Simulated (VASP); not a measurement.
# TiPd2 (I4/mmm) in VASP: further runs, part 3 of 3

VASP 6.6.1.

**4. Electric field gradients, PBEsol**

Input file INCAR:

```
PREC = Accurate
ENCUT = 520
EDIFF = 1E-8
ISMEAR = -1
SIGMA = 0.03
LREAL = F
LASPH = T
NELM = 100
ALGO = Normal
ISIF = 2
LWAVE = F
LCHARG = F
GGA = PS
LEFG = T
NBANDS = 23
LUSENCCL = F
```

Input file KPOINTS:

```
Automatic mesh
0
Gamma
  17 17 17
```

Input file POSCAR:

```
TiPd2
1.0
   -1.6373980000      1.6373980000      4.3882330000
    1.6373980000     -1.6373980000      4.3882330000
    1.6373980000      1.6373980000     -4.3882330000
Ti Pd
1 2
Direct
    0.0000000000      0.0000000000      0.0000000000
    0.6568650000      0.6568650000      0.0000000000
    0.3431350000      0.3431350000      0.0000000000
```

Potentials or basis: VASP PAW PBE potentials, release 64 (Ti_sv, Pd).

On the command line:

```
cat potpaw_PBE.64/Ti_sv/POTCAR potpaw_PBE.64/Pd/POTCAR > POTCAR
mpirun -np 1 vasp_std > vasp.out
```

OUTCAR:

```text
PREC = Accurate
   ENCUT = 520
   EDIFF = 1E-8
   ISMEAR = -1
   LREAL = F
   LASPH = T
   NELM = 100
   ISIF = 2
   GGA = PS

 ion  position               nearest neighbor table
   1  0.000  0.000  0.000-   2 2.69   2 2.69   2 2.69   3 2.69   2 2.69   3 2.69   3 2.69   3 2.69
                             2 3.01   3 3.01
   2  0.657  0.657  0.000-   1 2.69   1 2.69   1 2.69   1 2.69   3 2.75   3 2.83   3 2.83   3 2.83
                             3 2.83   1 3.01
   3  0.343  0.343  0.000-   1 2.69   1 2.69   1 2.69   1 2.69   2 2.75   2 2.83   2 2.83   2 2.83
                             2 2.83   1 3.01

  LATTYP: Found a body centered tetragonal cell.
 ALAT       =     3.2747960000
 C/A-ratio  =     2.6800038842

  Lattice vectors:

 A1 = (  -1.6373980000,   1.6373980000,   4.3882330000)
 A2 = (   1.6373980000,  -1.6373980000,   4.3882330000)
 A3 = (   1.6373980000,   1.6373980000,  -4.3882330000)

Analysis of symmetry for initial positions (statically):
=====================================================================
 Subroutine PRICEL returns:
 Original cell was already a primitive cell.

 Routine SETGRP: Setting up the symmetry group for a
 body centered tetragonal supercell.

 Subroutine GETGRP returns: Found 16 space group operations
 (whereof 16 operations were pure point group operations)
 out of a pool of 16 trial point group operations.

The static configuration has the point symmetry D_4h.

Analysis of symmetry for dynamics (positions and initial velocities):
=====================================================================
 Subroutine PRICEL returns:
 Original cell was already a primitive cell.

 Routine SETGRP: Setting up the symmetry group for a
 body centered tetragonal supercell.

 Subroutine GETGRP returns: Found 16 space group operations
 (whereof 16 operations were pure point group operations)
 out of a pool of 16 trial point group operations.

The dynamic configuration has the point symmetry D_4h.

 Subroutine INISYM returns: Found 16 space group operations
 (whereof 16 operations are pure point group operations),
 and found     1 'primitive' translations

----------------------------------------------------------------------------------------

                                     Primitive cell

  volume of cell :      47.0607

  direct lattice vectors                    reciprocal lattice vectors
    -1.637398000  1.637398000  4.388233000     0.000000000  0.305362533  0.113941078
     1.637398000 -1.637398000  4.388233000     0.305362533  0.000000000  0.113941078
     1.637398000  1.637398000 -4.388233000     0.305362533  0.305362533  0.000000000

  length of vectors
     4.961726845  4.961726845  4.961726845     0.325927669  0.325927669  0.431847835

  position of ions in fractional coordinates (direct lattice)
     0.000000000  0.000000000  0.000000000
     0.656865000  0.656865000  0.000000000
     0.343135000  0.343135000  0.000000000

  ion indices of the primitive-cell ions
   primitive index   ion index
                 1           1
                 2           2
                 3           3

[... 77 lines left out ...]
   ISIF   =      2    stress and relaxation
   ISYM   =      2    0-nonsym 1-usesym 2-fastsym
   POTIM  = 0.5000    time-step for ionic-motion
   TEBEG  =    0.0;   TEEND  =   0.0 temperature during run
   PSTRESS=    0.0 pullay stress
   NELECT =      32.0000    total number of electrons
   NUPDOWN=      -1.0000    fix difference up-down
   EMIN   =  10.00;   EMAX   =-10.00  energy-range for DOS
   EFERMI =   0.00;   METHOD = LEGACY
   ISMEAR =    -1;   SIGMA  =   0.03  broadening in eV -4-tet -1-fermi 0-gaus
   EFERMI_NEDOS =   21; number of points for ismear=-14 and -15
   IALGO  =     38    algorithm
   IMIX   =      4    mixing-type and parameters
     AMIX     =   0.40;   BMIX     =  1.00
     AMIX_MAG =   1.60;   BMIX_MAG =  1.00
  volume/ion in A,a.u.               =      15.69       105.86
  Fermi-wavevector in a.u.,A,eV,Ry     =   1.439590  2.720430 28.196970  2.072419
  Thomas-Fermi vector in A             =   2.558428
   LORBIT       =      0    0 simple, 1 ext, 2 COOP (PROOUT), +10 PAW based schemes
   GGA     = PS    functional components
   LHFCALC =     F    Hartree Fock is set to
   AEXX    =    0.0000 exact exchange contribution
   IVDW    =     0    specifies the selected vdW correction
   LEPSILON=     F    determine dielectric tensor
   LRPA    =     F    only Hartree local field effects (RPA)
 non-spin polarized calculation
  energy-cutoff  :      520.00
  volume of cell :       47.06
 maximum number of plane-waves:      1285
 NGX is ok and might be reduce to    40
   NGX = 19   NGY = 19   NGZ = 19

 number of electron      32.0000000 magnetization

 Free energy of the ion-electron system (eV)
  ---------------------------------------------------
  ext. energy  EPLUGINS =         0.00000000
  ---------------------------------------------------
  free energy    TOTEN  =       -22.11481618 eV

  energy without entropy =      -22.10795063  energy(sigma->0) =      -22.11138341

 E-fermi :   9.2571     XC(G=0): -12.7109

 val. band max:        9.2555700026   @ k =  -0.2353   0.2941   0.0588
 cond. band min:       9.2610916137   @ k =  -0.2353   0.4118   0.0588
 fundamental gap:      0.0055216111
 Fermi energy:         9.2571199211

 k-point     1 :       0.0000    0.0000    0.0000
  band No.  band energies     occupation
      1     -47.8857      2.00000
      2     -24.2067      2.00000
      3     -24.1501      2.00000
      4     -24.1501      2.00000
      5       2.2197      2.00000
      6       5.0693      2.00000
[... 613 lines left out ...]
     22      14.9344      0.00000
     23      19.1921      0.00000

 [... further k-points ...]
[... 5 lines left out ...]
  --------------------------------------------------------------------------------------
  -------------------------------------------------------------------------------------
  Total       -2.4012141     -2.4012141     -2.6628540      0.0000000      0.0000000      0.0000000
  in kB      -81.7491585    -81.7491585    -90.6566697      0.0000000      0.0000000      0.0000000
  external PRESSURE =     -84.7183289 kB  Pullay stress =       0.0000000 kB

 VOLUME and BASIS-vectors are now :
 -----------------------------------------------------------------------------
  energy-cutoff  :      520.00
  volume of cell :       47.06
      direct lattice vectors                 reciprocal lattice vectors
    -1.637398000  1.637398000  4.388233000     0.000000000  0.305362533  0.113941078
     1.637398000 -1.637398000  4.388233000     0.305362533  0.000000000  0.113941078
     1.637398000  1.637398000 -4.388233000     0.305362533  0.305362533  0.000000000

 POSITION                                       TOTAL-FORCE (eV/Angst)
 -----------------------------------------------------------------------------------
      0.00000      0.00000      0.00000         0.000000      0.000000      0.000000
      0.00000      0.00000      5.76495         0.000000     -0.000000     -0.082911
      0.00000      0.00000      3.01151         0.000000     -0.000000      0.082911
 -----------------------------------------------------------------------------------
    total drift:                               -0.000000     -0.000000     -0.000000

  FREE ENERGIE OF THE ION-ELECTRON SYSTEM (eV)
  ---------------------------------------------------
  free  energy   TOTEN  =       -22.1148161813 eV

  energy  without entropy=      -22.1079506331  energy(sigma->0) =      -22.11138341

 Electric field gradients (V/A^2)
---------------------------------------------------------------------
 ion       V_xx      V_yy      V_zz      V_xy      V_xz      V_yz
---------------------------------------------------------------------
   1      -5.133    -5.133    10.267    -0.001    -0.001    -0.001
   2      44.774    44.774   -89.548    -0.000     0.000     0.000
   3      44.774    44.774   -89.548    -0.000     0.000     0.000
---------------------------------------------------------------------

 Electric field gradients after diagonalization (V/A^2)
 (convention: |V_zz| > |V_xx| > |V_yy|)
----------------------------------------------------------------------
 ion       V_xx      V_yy      V_zz     asymmetry (V_yy - V_xx)/ V_zz
----------------------------------------------------------------------
   1      -5.134    -5.133    10.267       0.000
   2      44.774    44.774   -89.548       0.000
   3      44.774    44.774   -89.548       0.000
----------------------------------------------------------------------

           NMR quadrupolar parameters

 Cq : quadrupolar parameter    Cq=e*Q*V_zz/h
 eta: asymmetry parameters     (V_yy - V_xx)/ V_zz
 Q  : nuclear electric quadrupole moment in mb (millibarn)
----------------------------------------------------------------------
 ion       Cq(MHz)       eta       Q (mb)
----------------------------------------------------------------------
   1       0.025       0.000       1.000
   2      -0.217       0.000       1.000
   3      -0.217       0.000       1.000
----------------------------------------------------------------------
```

OSZICAR:

```text
N       E                     dE             d eps       ncg     rms          rms(c)
DAV:   1     0.277058782032E+03    0.27706E+03   -0.15824E+04 18630   0.153E+03
DAV:   2    -0.982899652678E+01   -0.28689E+03   -0.26980E+03 20114   0.399E+02
DAV:   3    -0.245834429918E+02   -0.14754E+02   -0.14280E+02 24286   0.908E+01
DAV:   4    -0.250059592377E+02   -0.42252E+00   -0.42158E+00 23112   0.138E+01
DAV:   5    -0.250196089363E+02   -0.13650E-01   -0.13649E-01 24542   0.238E+00    0.132E+01
DAV:   6    -0.230073428540E+02    0.20123E+01   -0.74232E+00 19933   0.327E+01    0.944E+00
DAV:   7    -0.224944653697E+02    0.51288E+00   -0.34482E+00 20431   0.266E+01    0.477E+00
DAV:   8    -0.221148765009E+02    0.37959E+00   -0.42656E-01 20182   0.933E+00    0.132E+00
DAV:   9    -0.221210150239E+02   -0.61385E-02   -0.64865E-02 24704   0.186E+00    0.830E-01
DAV:  10    -0.221147413064E+02    0.62737E-02   -0.12000E-02 20829   0.147E+00    0.202E-01
DAV:  11    -0.221149290154E+02   -0.18771E-03   -0.89532E-04 21256   0.240E-01    0.821E-02
DAV:  12    -0.221148171343E+02    0.11188E-03   -0.14023E-04 22925   0.150E-01    0.227E-02
DAV:  13    -0.221148166091E+02    0.52524E-06   -0.23660E-05 20442   0.666E-02    0.873E-03
DAV:  14    -0.221148160491E+02    0.55994E-06   -0.21474E-06 21957   0.148E-02    0.239E-03
DAV:  15    -0.221148161654E+02   -0.11631E-06   -0.28538E-07 21898   0.698E-03    0.752E-04
DAV:  16    -0.221148161780E+02   -0.12544E-07   -0.25146E-08 20038   0.147E-03    0.354E-04
DAV:  17    -0.221148161813E+02   -0.33701E-08   -0.37386E-09 10869   0.572E-04
   1 F= -.22114816E+02 E0= -.22111383E+02  d E =-.686555E-02
```

Run time: 16 min. Hardware: 1 × NVIDIA H100 80GB with 1 thread of AMD EPYC 7R13 (Zen 3), shared host; peak memory 1.6 GiB.

Results:

| Property | Result |
| --- | --- |
| Free energy | -22.1148 eV |
| Pressure | -8.5 GPa |
| Largest force | 0.083 eV/Å |
| Band gap on the k mesh | zero (bands 16 and 17 overlap by 0.76 eV) |
| Largest electric field gradient by atom | Ti +10.3; Pd -89.5 V/Å² |

Forces in eV/Å, atoms in the order of the input:
```
Ti   0.000  0.000  0.000
Pd   0.000  0.000 -0.083
Pd   0.000  0.000  0.083
```

Levels at points of the mesh, in eV from the Fermi level:
```csv
k point,band 14,band 15,band 16,band 17,band 18,band 19
"(0.00, 0.00, 0.00)",-2.32,-1.44,-0.49,0.91,0.91,0.91
```

Electric field gradients, principal values (V/Å²):
```tsv
atom	least	middle	greatest (by size)
1 Ti	-5.133	-5.134	10.267
2 Pd	44.774	44.774	-89.548
3 Pd	44.774	44.774	-89.548
```

Caveat: the cell stands under tension; without QUAD_EFG the Cq values of the log hold for a quadrupole moment of 1 mb, not for the nuclei; the PAW data sets were made with another functional, which shifts forces and pressure a little.
